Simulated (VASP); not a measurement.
# Te2Au (P-3m1) in VASP: single point with PBEsol

Aim: the single point of Te2Au with PBEsol.

Everything below comes from runs of VASP 6.6.1. Logs are shortened: lines on timing, memory, paths and dates and some standing lists are left out, and cuts for length are marked.

## 1. The cell of the first run

The structure is trigonal, space group P-3m1 (No. 164). The conventional cell has a = 3.586 Å, b = 3.586 Å, c = 6.717 Å, α = 90.00°, β = 90.00°, γ = 120.00°. Au (site symmetry -3m) is surrounded by 6 Te at 2.48 Å. Te (site symmetry 3m) has 3 Au at 2.48 Å as nearest neighbours.

Measurements of this composition are mostly on another form, of space group No. 12.

## 2. Single point, PBEsol (Hf replaced by Au, lengths x 0.948, strained and moved within the space group)

INCAR

```
SYSTEM = Te2Au
PREC = Accurate
ENCUT = 520
EDIFF = 1E-6
ISMEAR = 0
SIGMA = 0.1
LREAL = .FALSE.
LASPH = .TRUE.
NELM = 100
ALGO = Normal
ISIF = 2
LWAVE = .FALSE.
LCHARG = .FALSE.
GGA = PS
NBANDS = 18
```

KPOINTS

```
Automatic mesh
0
G
  6 6 4
  0 0 0
```

POSCAR

```
Te2Au
1.0
    3.5859998072      0.0000000000      0.0000000000
   -1.7929999037      3.1055669311      0.0000000000
    0.0000000000      0.0000000000      6.7165634072
Au Te
1 2
Direct
    0.0000000000      0.0000000000      0.0000000000
    0.3333333300      0.6666666700      0.2037610559
    0.6666666700      0.3333333300      0.7962389441
```

Potentials or basis: VASP PAW PBE potentials, release 64 (Au, Te).

The run is started by

```
$ cat potpaw_PBE.64/Au/POTCAR potpaw_PBE.64/Te/POTCAR > POTCAR
$ mpirun -np 1 vasp_std > vasp.out
```

OUTCAR:

```text
SYSTEM = Te2Au
   PREC = Accurate
   ENCUT = 520
   EDIFF = 1E-6
   ISMEAR = 0
   LREAL = .FALSE.
   LASPH = .TRUE.
   NELM = 100
   ISIF = 2
   GGA = PS

 ion  position               nearest neighbor table
   1  0.000  0.000  0.000-   2 2.48   3 2.48   3 2.48   2 2.48   3 2.48   2 2.48
   2  0.333  0.667  0.204-   1 2.48   1 2.48   1 2.48   3 3.43   3 3.43   3 3.43
   3  0.667  0.333  0.796-   1 2.48   1 2.48   1 2.48   2 3.43   2 3.43   2 3.43

  LATTYP: Found a hexagonal cell.
 ALAT       =     3.5859998072
 C/A-ratio  =     1.8729960313

  Lattice vectors:

 A1 = (   3.5859998072,   0.0000000000,   0.0000000000)
 A2 = (  -1.7929999037,   3.1055669311,   0.0000000000)
 A3 = (   0.0000000000,   0.0000000000,   6.7165634072)

Analysis of symmetry for initial positions (statically):
=====================================================================
 Subroutine PRICEL returns:
 Original cell was already a primitive cell.

 Routine SETGRP: Setting up the symmetry group for a
 hexagonal supercell.

 Subroutine GETGRP returns: Found 12 space group operations
 (whereof 12 operations were pure point group operations)
 out of a pool of 24 trial point group operations.

The static configuration has the point symmetry D_3d.

Analysis of symmetry for dynamics (positions and initial velocities):
=====================================================================
 Subroutine PRICEL returns:
 Original cell was already a primitive cell.

 Routine SETGRP: Setting up the symmetry group for a
 hexagonal supercell.

 Subroutine GETGRP returns: Found 12 space group operations
 (whereof 12 operations were pure point group operations)
 out of a pool of 24 trial point group operations.

The dynamic configuration has the point symmetry D_3d.

 Subroutine INISYM returns: Found 12 space group operations
 (whereof 12 operations are pure point group operations),
 and found     1 'primitive' translations

----------------------------------------------------------------------------------------

                                     Primitive cell

  volume of cell :      74.7994

  direct lattice vectors                    reciprocal lattice vectors
     3.585999807  0.000000000  0.000000000     0.278862257  0.161001199  0.000000000
    -1.792999904  3.105566931  0.000000000     0.000000000  0.322002398  0.000000000
     0.000000000  0.000000000  6.716563407     0.000000000  0.000000000  0.148885664

  length of vectors
     3.585999807  3.585999807  6.716563407     0.322002398  0.322002398  0.148885664

  position of ions in fractional coordinates (direct lattice)
     0.000000000  0.000000000  0.000000000
     0.333333330  0.666666670  0.203761056
     0.666666670  0.333333330  0.796238944

  ion indices of the primitive-cell ions
   primitive index   ion index
                 1           1
                 2           2
                 3           3

----------------------------------------------------------------------------------------

 KPOINTS: Automatic mesh

Automatic generation of k-mesh.
 Grid dimensions read from file:
 generate k-points for:    6    6    4

 Generating k-lattice:

  Cartesian coordinates                     Fractional coordinates (reciprocal lattice)
     0.046477043  0.026833533  0.000000000     0.166666667  0.000000000  0.000000000
     0.000000000  0.053667066  0.000000000     0.000000000  0.166666667  0.000000000
     0.000000000  0.000000000  0.037221416     0.000000000  0.000000000  0.250000000

  Length of vectors
     0.053667066  0.053667066  0.037221416

  Shift w.r.t. Gamma in fractional coordinates (k-lattice)
     0.000000000  0.000000000  0.000000000

 Subroutine IBZKPT returns following result:
 ===========================================

 Found     24 irreducible k-points:

 Following reciprocal coordinates:
            Coordinates               Weight
  0.000000  0.000000  0.000000      1.000000
  0.166667  0.000000  0.000000      6.000000
  0.333333 -0.000000  0.000000      6.000000
  0.500000 -0.000000  0.000000      3.000000
  0.166667  0.166667  0.000000      6.000000
  0.333333  0.166667  0.000000     12.000000
[... 16 lines left out ...]
  0.333333  0.166667  0.500000     12.000000
  0.333333  0.333333  0.500000      2.000000
   k-points           NKPTS =     24   k-points in BZ     NKDIM =     24   number of bands    NBANDS=     18
   number of dos      NEDOS =    301   number of ions     NIONS =      3
   total plane-waves  NPLWV =  39200
   dimension x,y,z NGX =    28 NGY =   28 NGZ =   50
   dimension x,y,z NGXF=    56 NGYF=   56 NGZF=  100
   ions per type =               1   2
   NGX,Y,Z   is equivalent  to a cutoff of  12.98, 12.98, 12.38 a.u.
   NGXF,Y,Z  is equivalent  to a cutoff of  25.96, 25.96, 24.75 a.u.
 SYSTEM =  Te2Au
   PREC   = accura    normal or accurate (medium, high low for compatibility)
   ISTART =      0    job   : 0-new  1-cont  2-samecut
   ICHARG =      2    charge: 1-file 2-atom 10-const
   ISPIN  =      1    spin polarized calculation?
   LNONCOLLINEAR =      F non collinear calculations
   LSORBIT =      F    spin-orbit coupling
   LASPH  =      T    aspherical Exc in radial PAW
   ENCUT  =  520.0 eV  38.22 Ry    6.18 a.u.   6.67  6.67 12.49*2*pi/ulx,y,z
   NELM   =    100;   NELMIN=  2; NELMDL= -5     # of ELM steps
   EDIFF  = 0.1E-05   stopping-criterion for ELM
   LREAL  =      F    real-space projection
   EDIFFG = 0.1E-04   stopping-criterion for IOM
   NSW    =      0    number of steps for IOM
   IBRION =     -1    ionic relax: 0-MD 1-quasi-New 2-CG
   NFREE  =      0    steps in history (QN), initial steepest desc. (CG)
   ISIF   =      2    stress and relaxation
   ISYM   =      2    0-nonsym 1-usesym 2-fastsym
   POTIM  = 0.5000    time-step for ionic-motion
   TEBEG  =    0.0;   TEEND  =   0.0 temperature during run
   PSTRESS=    0.0 pullay stress
   NELECT =      23.0000    total number of electrons
   NUPDOWN=      -1.0000    fix difference up-down
   EMIN   =  10.00;   EMAX   =-10.00  energy-range for DOS
   EFERMI =   0.00;   METHOD = LEGACY
   ISMEAR =     0;   SIGMA  =   0.10  broadening in eV -4-tet -1-fermi 0-gaus
   EFERMI_NEDOS =   21; number of points for ismear=-14 and -15
   IALGO  =     38    algorithm
   IMIX   =      4    mixing-type and parameters
     AMIX     =   0.40;   BMIX     =  1.00
     AMIX_MAG =   1.60;   BMIX_MAG =  1.00
  volume/ion in A,a.u.               =      24.93       168.26
  Fermi-wavevector in a.u.,A,eV,Ry     =   1.104972  2.088095 16.612218  1.220964
  Thomas-Fermi vector in A             =   2.241453
   LORBIT       =      0    0 simple, 1 ext, 2 COOP (PROOUT), +10 PAW based schemes
   GGA     = PS    functional components
   LHFCALC =     F    Hartree Fock is set to
   AEXX    =    0.0000 exact exchange contribution
   IVDW    =     0    specifies the selected vdW correction
   LEPSILON=     F    determine dielectric tensor
   LRPA    =     F    only Hartree local field effects (RPA)
 non-spin polarized calculation
 Gauss-broadening in eV      SIGMA  =   0.10
  energy-cutoff  :      520.00
  volume of cell :       74.80
 maximum number of plane-waves:      2032
 NGX is ok and might be reduce to    28
   NGX = 13   NGY = 13   NGZ = 25

 number of electron      22.9999999 magnetization

 Free energy of the ion-electron system (eV)
  ---------------------------------------------------
  ext. energy  EPLUGINS =         0.00000000
  ---------------------------------------------------
  free energy    TOTEN  =        -7.94636311 eV

  energy without entropy =       -7.92628130  energy(sigma->0) =       -7.93632221

 E-fermi :   8.6285     XC(G=0): -10.2276

 val. band max:        8.6232488731   @ k =   0.3333   0.1667   0.5000
 cond. band min:       8.7658605772   @ k =   0.3333  -0.0000   0.5000
 fundamental gap:      0.1426117042
 Fermi energy:         8.6285296454

 k-point     1 :       0.0000    0.0000    0.0000
  band No.  band energies     occupation
      1      -7.2900      2.00000
      2      -4.0512      2.00000
      3      -0.0709      2.00000
      4      -0.0709      2.00000
      5       0.0127      2.00000
      6       1.4814      2.00000
[... 10 lines left out ...]
     17      14.6440      0.00000
     18      16.4334      0.00000

 k-point     2 :       0.1667    0.0000    0.0000
  band No.  band energies     occupation
      1      -6.8303      2.00000
      2      -4.1071      2.00000
      3      -0.0126      2.00000
      4       0.1038      2.00000
      5       0.3189      2.00000
      6       1.3557      2.00000
[... 10 lines left out ...]
     17      15.7056      0.00000
     18      16.0696      0.00000

 k-point     3 :       0.3333   -0.0000    0.0000
  band No.  band energies     occupation
      1      -5.6242      2.00000
      2      -4.2155      2.00000
      3      -0.0638      2.00000
      4       0.3119      2.00000
      5       0.8836      2.00000
      6       1.2743      2.00000
[... 10 lines left out ...]
     17      15.6590      0.00000
     18      16.1206      0.00000

 k-point     4 :       0.5000   -0.0000    0.0000
  band No.  band energies     occupation
      1      -4.8283      2.00000
      2      -4.0504      2.00000
      3      -0.8983      2.00000
      4       0.3098      2.00000
      5       0.9094      2.00000
      6       1.9818      2.00000
[... 10 lines left out ...]
     17      15.6522      0.00000
     18      15.8321      0.00000

 k-point     5 :       0.1667    0.1667    0.0000
  band No.  band energies     occupation
      1      -5.9788      2.00000
      2      -4.2014      2.00000
      3       0.1235      2.00000
      4       0.1923      2.00000
      5       0.7735      2.00000
      6       1.3495      2.00000
[... 10 lines left out ...]
     17      15.2091      0.00000
     18      15.8779      0.00000

 k-point     6 :       0.3333    0.1667    0.0000
  band No.  band energies     occupation
      1      -4.7725      2.00000
      2      -4.2181      2.00000
      3      -0.3653      2.00000
      4       0.2236      2.00000
      5       1.0105      2.00000
      6       1.5339      2.00000
[... 10 lines left out ...]
     17      15.6044      0.00000
     18      16.4385      0.00000

 k-point     7 :       0.3333    0.3333    0.0000
  band No.  band energies     occupation
      1      -4.2280      2.00000
      2      -4.2280      2.00000
      3       0.1631      2.00000
      4       0.1631      2.00000
      5       0.2652      2.00000
      6       1.9448      2.00000
[... 10 lines left out ...]
     17      16.7637      0.00000
     18      17.0812      0.00000

 k-point     8 :       0.0000    0.0000    0.2500
  band No.  band energies     occupation
      1      -7.2712      2.00000
      2      -4.1355      2.00000
      3      -0.0705      2.00000
      4      -0.0705      2.00000
      5       0.1261      2.00000
      6       1.4813      2.00000
[... 10 lines left out ...]
     17      14.6042      0.00000
     18      16.2451      0.00000
[... 229 lines left out ...]
     17      16.1697      0.00000
     18      17.2908      0.00000

 k-point    20 :       0.3333   -0.0000    0.5000
  band No.  band energies     occupation
      1      -5.5892      2.00000
      2      -4.2665      2.00000
      3      -0.1041      2.00000
      4       0.3092      2.00000
      5       0.9103      2.00000
      6       1.1911      2.00000
[... 10 lines left out ...]
     17      15.5977      0.00000
     18      16.9676      0.00000

 k-point    21 :       0.5000   -0.0000    0.5000
  band No.  band energies     occupation
      1      -4.8401      2.00000
      2      -4.0163      2.00000
      3      -0.9214      2.00000
      4       0.3054      2.00000
      5       0.9417      2.00000
      6       1.9817      2.00000
[... 10 lines left out ...]
     17      14.4873      0.00000
     18      16.5381      0.00000

 k-point    22 :       0.1667    0.1667    0.5000
  band No.  band energies     occupation
      1      -5.9394      2.00000
      2      -4.2750      2.00000
      3       0.0392      2.00000
      4       0.1949      2.00000
      5       0.8760      2.00000
      6       1.3513      2.00000
[... 10 lines left out ...]
     17      15.5618      0.00000
     18      16.4012      0.00000

 k-point    23 :       0.3333    0.1667    0.5000
  band No.  band energies     occupation
      1      -4.7583      2.00000
      2      -4.2257      2.00000
      3      -0.3831      2.00000
      4       0.2156      2.00000
      5       1.0336      2.00000
      6       1.5326      2.00000
[... 10 lines left out ...]
     17      15.5218      0.00000
     18      15.6392      0.00000

 k-point    24 :       0.3333    0.3333    0.5000
  band No.  band energies     occupation
      1      -4.2271      2.00000
      2      -4.2271      2.00000
      3       0.1539      2.00000
      4       0.1539      2.00000
      5       0.3068      2.00000
      6       1.9451      2.00000
[... 10 lines left out ...]
     17      14.3550      0.00000
     18      17.3334      0.00000

------------------------ aborting loop because EDIFF is reached ----------------------------------------

  FORCE on cell =-STRESS in cart. coord.  units (eV):
  Direction    XX          YY          ZZ          XY          YZ          ZX
  --------------------------------------------------------------------------------------
  -------------------------------------------------------------------------------------
  Total       20.0004072     20.0004072     16.3845708     -0.0000000      0.0000000     -0.0000000
  in kB      428.4016603    428.4016603    350.9517208     -0.0000000      0.0000000     -0.0000000
  external PRESSURE =     402.5850138 kB  Pullay stress =       0.0000000 kB

 VOLUME and BASIS-vectors are now :
 -----------------------------------------------------------------------------
  energy-cutoff  :      520.00
  volume of cell :       74.80
      direct lattice vectors                 reciprocal lattice vectors
     3.585999807  0.000000000  0.000000000     0.278862257  0.161001199  0.000000000
    -1.792999904  3.105566931  0.000000000     0.000000000  0.322002398  0.000000000
     0.000000000  0.000000000  6.716563407     0.000000000  0.000000000  0.148885664

 POSITION                                       TOTAL-FORCE (eV/Angst)
 -----------------------------------------------------------------------------------
      0.00000      0.00000      0.00000        -0.000000      0.000000      0.000000
     -0.00000      2.07038      1.36857        -0.000000      0.000000      6.146938
      1.79300      1.03519      5.34799         0.000000     -0.000000     -6.146938
 -----------------------------------------------------------------------------------
    total drift:                               -0.000000     -0.000000      0.000000

  FREE ENERGIE OF THE ION-ELECTRON SYSTEM (eV)
  ---------------------------------------------------
  free  energy   TOTEN  =        -7.9463631118 eV

  energy  without entropy=       -7.9262813006  energy(sigma->0) =       -7.93632221
```

It took 26 s on 1 thread of AMD EPYC 7R43 (Zen 3), shared host; peak memory 0.16 GiB.

Results:

```yaml
Free_energy: -7.9464 eV
Pressure: 40.3 GPa
Largest_force: 6.147 eV/Å
Band_gap_on_the_k_mesh: none (metal or under the smearing width)
```

Forces in eV/Å, atoms in the order of the input:
```
Au   0.000  0.000  0.000
Te   0.000  0.000  6.147
Te   0.000  0.000 -6.147
```

Stress tensor (GPa, compression positive):
```
42.84  0.00  0.00
 0.00 42.84  0.00
 0.00  0.00 35.10
```

Caveat: so large a pressure means that the cell lies far from this level's equilibrium, or that cutoff or potentials fall short; the potentials were made for another functional, which shifts forces and pressure; this functional lacks dispersion, which binds the layers, so the pressure and a relaxed spacing across them are unreliable.
